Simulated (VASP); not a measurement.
# TePb2Se (C2/m) in VASP: single point with PBEsol

Aim: the single point of TePb2Se with PBEsol.

Program: VASP 6.6.1. These are calculated values, not measurements. Logs are shortened: lines on timing, memory, paths and dates and some standing lists are left out, and cuts for length are marked.

**1. The cell of the first run**

Symmetry: C2/m, No. 12, monoclinic system. Conventional cell: a = 7.681 Å, b = 4.413 Å, c = 7.676 Å, α = 90.00°, β = 109.49°, γ = 90.00°. Te (site symmetry 2/m) has 6 Pb at 3.20 to 3.21 Å within 4.2 Å. Pb (site symmetry m) has 3 Se at 3.06 to 3.07 Å and 3 Te at 3.20 to 3.21 Å within 4.0 Å. Se (site symmetry 2/m) has 6 Pb at 3.06 to 3.07 Å within 4.0 Å.

**2. Single point, PBEsol (strain xx of -0.005, then relaxed in part)**

Contents of INCAR:

```
PREC = Accurate
ENCUT = 520
EDIFF = 1E-6
ISMEAR = 0
SIGMA = 0.01
LREAL = F
LASPH = T
NELM = 100
ALGO = Normal
ISIF = 2
LWAVE = F
LCHARG = F
GGA = PS
NBANDS = 28
```

Contents of KPOINTS:

```
regular mesh
0
Gamma
  9 9 9
```

Contents of POSCAR:

```
TePb2Se
1.0
    2.2062957561      1.2802063167      7.2361718832
   -2.2062957561      1.2802063167      7.2361718832
    0.0000000000     -2.5604131265      7.2361717960
Te Pb Se
1 2 1
Direct
    0.5000000000      0.5000000000      0.5000000000
    0.7443710107      0.7443710107      0.7446604197
    0.2556289893      0.2556289893      0.2553395803
    1.0000000000      0.0000000000      0.0000000000
```

Potentials or basis: VASP PAW PBE potentials, release 64 (Te, Pb_d, Se).

Launch:

```
$ cat potpaw_PBE.64/Te/POTCAR potpaw_PBE.64/Pb_d/POTCAR potpaw_PBE.64/Se/POTCAR > POTCAR
$ mpirun -np 1 vasp_std > vasp.out
```

OUTCAR:

```text
PREC = Accurate
   ENCUT = 520
   EDIFF = 1E-6
   ISMEAR = 0
   LREAL = F
   LASPH = T
   NELM = 100
   ISIF = 2
   GGA = PS

 ion  position               nearest neighbor table
   1  0.500  0.500  0.500-   3 3.20   3 3.20   2 3.20   2 3.20   3 3.21   2 3.21
   2  0.744  0.744  0.745-   4 3.06   4 3.06   4 3.07   1 3.20   1 3.20   1 3.21
   3  0.256  0.256  0.255-   4 3.06   4 3.06   4 3.07   1 3.20   1 3.20   1 3.21
   4  0.000  0.000  0.000-   2 3.06   2 3.06   3 3.06   3 3.06   2 3.07   3 3.07

  LATTYP: Found a base centered monoclinic cell.
 ALAT       =     7.6812388864
 B/A-ratio  =     0.5744635179
 C/A-ratio  =     0.9992918580
 COS(beta)  =    -0.3335695479

  Lattice vectors:

 A1 = (   2.2062957561,   3.8406194432,   0.0000000872)
 A2 = (  -2.2062957561,   3.8406194432,   0.0000000872)
 A3 = (   0.0000000000,  -2.5604131265,   7.2361717960)

Analysis of symmetry for initial positions (statically):
=====================================================================
 Subroutine PRICEL returns:
 Original cell was already a primitive cell.

 Routine SETGRP: Setting up the symmetry group for a
 base centered monoclinic supercell.

 Subroutine GETGRP returns: Found  4 space group operations
 (whereof  4 operations were pure point group operations)
 out of a pool of  4 trial point group operations.

The static configuration has the point symmetry C_2h.

Analysis of symmetry for dynamics (positions and initial velocities):
=====================================================================
 Subroutine PRICEL returns:
 Original cell was already a primitive cell.

 Routine SETGRP: Setting up the symmetry group for a
 base centered monoclinic supercell.

 Subroutine GETGRP returns: Found  4 space group operations
 (whereof  4 operations were pure point group operations)
 out of a pool of  4 trial point group operations.

The dynamic configuration has the point symmetry C_2h.

 Subroutine INISYM returns: Found  4 space group operations
 (whereof  4 operations are pure point group operations),
 and found     1 'primitive' translations

----------------------------------------------------------------------------------------

                                     Primitive cell

  volume of cell :     122.6320

  direct lattice vectors                    reciprocal lattice vectors
[... 85 lines left out ...]
   ISPIN  =      1    spin polarized calculation?
   LNONCOLLINEAR =      F non collinear calculations
   LSORBIT =      F    spin-orbit coupling
   LASPH  =      T    aspherical Exc in radial PAW
   ENCUT  =  520.0 eV  38.22 Ry    6.18 a.u.  14.27 14.27 14.27*2*pi/ulx,y,z
   NELM   =    100;   NELMIN=  2; NELMDL= -5     # of ELM steps
   EDIFF  = 0.1E-05   stopping-criterion for ELM
   LREAL  =      F    real-space projection
   EDIFFG = 0.1E-04   stopping-criterion for IOM
   NSW    =      0    number of steps for IOM
   IBRION =     -1    ionic relax: 0-MD 1-quasi-New 2-CG
   NFREE  =      0    steps in history (QN), initial steepest desc. (CG)
   ISIF   =      2    stress and relaxation
   ISYM   =      2    0-nonsym 1-usesym 2-fastsym
   POTIM  = 0.5000    time-step for ionic-motion
   TEBEG  =    0.0;   TEEND  =   0.0 temperature during run
   PSTRESS=    0.0 pullay stress
   NELECT =      40.0000    total number of electrons
   NUPDOWN=      -1.0000    fix difference up-down
   EMIN   =  10.00;   EMAX   =-10.00  energy-range for DOS
   EFERMI =   0.00;   METHOD = LEGACY
   ISMEAR =     0;   SIGMA  =   0.01  broadening in eV -4-tet -1-fermi 0-gaus
   EFERMI_NEDOS =   21; number of points for ismear=-14 and -15
   IALGO  =     38    algorithm
   IMIX   =      4    mixing-type and parameters
     AMIX     =   0.40;   BMIX     =  1.00
     AMIX_MAG =   1.60;   BMIX_MAG =  1.00
  volume/ion in A,a.u.               =      30.66       206.89
  Fermi-wavevector in a.u.,A,eV,Ry     =   1.126921  2.129572 17.278737  1.269951
  Thomas-Fermi vector in A             =   2.263605
   LORBIT       =      0    0 simple, 1 ext, 2 COOP (PROOUT), +10 PAW based schemes
   GGA     = PS    functional components
   LHFCALC =     F    Hartree Fock is set to
   AEXX    =    0.0000 exact exchange contribution
   IVDW    =     0    specifies the selected vdW correction
   LEPSILON=     F    determine dielectric tensor
   LRPA    =     F    only Hartree local field effects (RPA)
 non-spin polarized calculation
 Gauss-broadening in eV      SIGMA  =   0.01
  energy-cutoff  :      520.00
  volume of cell :      122.63
 maximum number of plane-waves:      3328
 NGX is ok and might be reduce to    60
   NGX = 29   NGY = 29   NGZ = 29

 number of electron      40.0000004 magnetization

 Free energy of the ion-electron system (eV)
  ---------------------------------------------------
  ext. energy  EPLUGINS =         0.00000000
  ---------------------------------------------------
  free energy    TOTEN  =       -17.15120103 eV

  energy without entropy =      -17.15120103  energy(sigma->0) =      -17.15120103

 E-fermi :   5.4707     XC(G=0):  -9.6681

 val. band max:        5.4261177020   @ k =   0.0000   0.0000   0.0000
 cond. band min:       5.8945871262   @ k =   0.0000   0.0000   0.0000
 fundamental gap:      0.4684694242
 Fermi energy:         5.4707087166

 k-point     1 :       0.0000    0.0000    0.0000
  band No.  band energies     occupation
      1     -11.3148      2.00000
      2     -11.3135      2.00000
      3     -11.2933      2.00000
      4     -11.2926      2.00000
      5     -11.2877      2.00000
      6     -11.2876      2.00000
[... 733 lines left out ...]
     27      11.5433      0.00000
     28      13.6116      0.00000

 [... further k-points ...]
[... 5 lines left out ...]
  --------------------------------------------------------------------------------------
  -------------------------------------------------------------------------------------
  Total        0.3237009      0.0828154      0.1389637      0.0000000      0.0840193      0.0000000
  in kB        4.2291263      1.0819761      1.8155500      0.0000000      1.0977057      0.0000000
  external PRESSURE =       2.3755508 kB  Pullay stress =       0.0000000 kB

 VOLUME and BASIS-vectors are now :
 -----------------------------------------------------------------------------
  energy-cutoff  :      520.00
  volume of cell :      122.63
      direct lattice vectors                 reciprocal lattice vectors
     2.206295756  1.280206317  7.236171883     0.226624195  0.130187331  0.046064875
    -2.206295756  1.280206317  7.236171883    -0.226624195  0.130187331  0.046064875
     0.000000000 -2.560413126  7.236171796     0.000000000 -0.260374666  0.046064867

 POSITION                                       TOTAL-FORCE (eV/Angst)
 -----------------------------------------------------------------------------------
      0.00000     -0.00000     10.85426         0.000000      0.000000     -0.000000
      0.00000     -0.00074     16.16128         0.000000     -0.000526     -0.000245
      0.00000      0.00074      5.54723         0.000000      0.000526      0.000245
      0.00000      0.00000      0.00000         0.000000      0.000000     -0.000000
 -----------------------------------------------------------------------------------
    total drift:                               -0.000000     -0.000000     -0.000000

  FREE ENERGIE OF THE ION-ELECTRON SYSTEM (eV)
  ---------------------------------------------------
  free  energy   TOTEN  =       -17.1512010255 eV

  energy  without entropy=      -17.1512010255  energy(sigma->0) =      -17.15120103
```

OSZICAR:

```text
N       E                     dE             d eps       ncg     rms          rms(c)
DAV:   1     0.387351943553E+03    0.38735E+03   -0.18487E+04 11480   0.147E+03
DAV:   2     0.220119413842E+02   -0.36534E+03   -0.35509E+03 11604   0.384E+02
DAV:   3    -0.157997791685E+02   -0.37812E+02   -0.36852E+02 15028   0.139E+02
DAV:   4    -0.174658004079E+02   -0.16660E+01   -0.16600E+01 13608   0.305E+01
DAV:   5    -0.175323805353E+02   -0.66580E-01   -0.66573E-01 14460   0.643E+00    0.429E+00
DAV:   6    -0.171594025660E+02    0.37298E+00   -0.78814E-01 15996   0.582E+00    0.266E+00
DAV:   7    -0.171513851450E+02    0.80174E-02   -0.24656E-01 14292   0.212E+00    0.123E+00
DAV:   8    -0.171514296245E+02   -0.44479E-04   -0.24537E-02 14408   0.125E+00    0.220E-01
DAV:   9    -0.171511168128E+02    0.31281E-03   -0.29116E-03 14504   0.345E-01    0.140E-01
DAV:  10    -0.171511858885E+02   -0.69076E-04   -0.36500E-04 12372   0.902E-02    0.494E-02
DAV:  11    -0.171512016928E+02   -0.15804E-04   -0.30632E-05 13648   0.332E-02    0.173E-02
DAV:  12    -0.171512021347E+02   -0.44186E-06   -0.15165E-05 13384   0.226E-02    0.677E-03
DAV:  13    -0.171512009843E+02    0.11503E-05   -0.66286E-06 12116   0.235E-02    0.189E-03
DAV:  14    -0.171512010255E+02   -0.41205E-07   -0.64286E-07  6284   0.511E-03
   1 F= -.17151201E+02 E0= -.17151201E+02  d E =-.179212E-13
```

stdout:

```text
POSCAR found type information on POSCAR TePbSe
 POSCAR found :  3 types and       4 ions
 scaLAPACK will be used
 -----------------------------------------------------------------------------
|                                                                             |
|                                                                             |
|     You enforced a specific xc type in the INCAR file but a different       |
|     I HOPE YOU KNOW WHAT YOU ARE DOING!                                     |
|                                                                             |
 -----------------------------------------------------------------------------

 LDA part: xc-table for (Slater+PW92), standard interpolation
 POSCAR, INCAR and KPOINTS ok, starting setup
 FFT: planning ... GRIDC
 FFT: planning ... GRID_SOFT
 FFT: planning ... GRID
 WAVECAR not read
 entering main loop
```

It took 12 min on 1 thread of Intel Xeon 6975P-C (Granite Rapids), shared host; peak memory 0.98 GiB.

Results:

```
Free energy            : -17.1512 eV
Pressure               : 0.2 GPa
Band gap on the k mesh : 0.47 eV, direct
```

Stress tensor (GPa, compression positive):
```
0.42 0.00 0.00
0.00 0.11 0.11
0.00 0.11 0.18
```

Levels at points of the mesh, in eV from the valence-band top:
```
           k point  band 18  band 19  band 20  band 21  band 22  band 23
(0.00, 0.00, 0.00)    -0.94    -0.92     0.00     0.47     1.38     1.41
```

Caveat: the cell differs from its parent crystal (strain xx of -0.005, then relaxed in part); the PAW data sets were made with another functional, which shifts forces and pressure a little; spin-orbit coupling is left out, which moves the levels of the heavy elements.
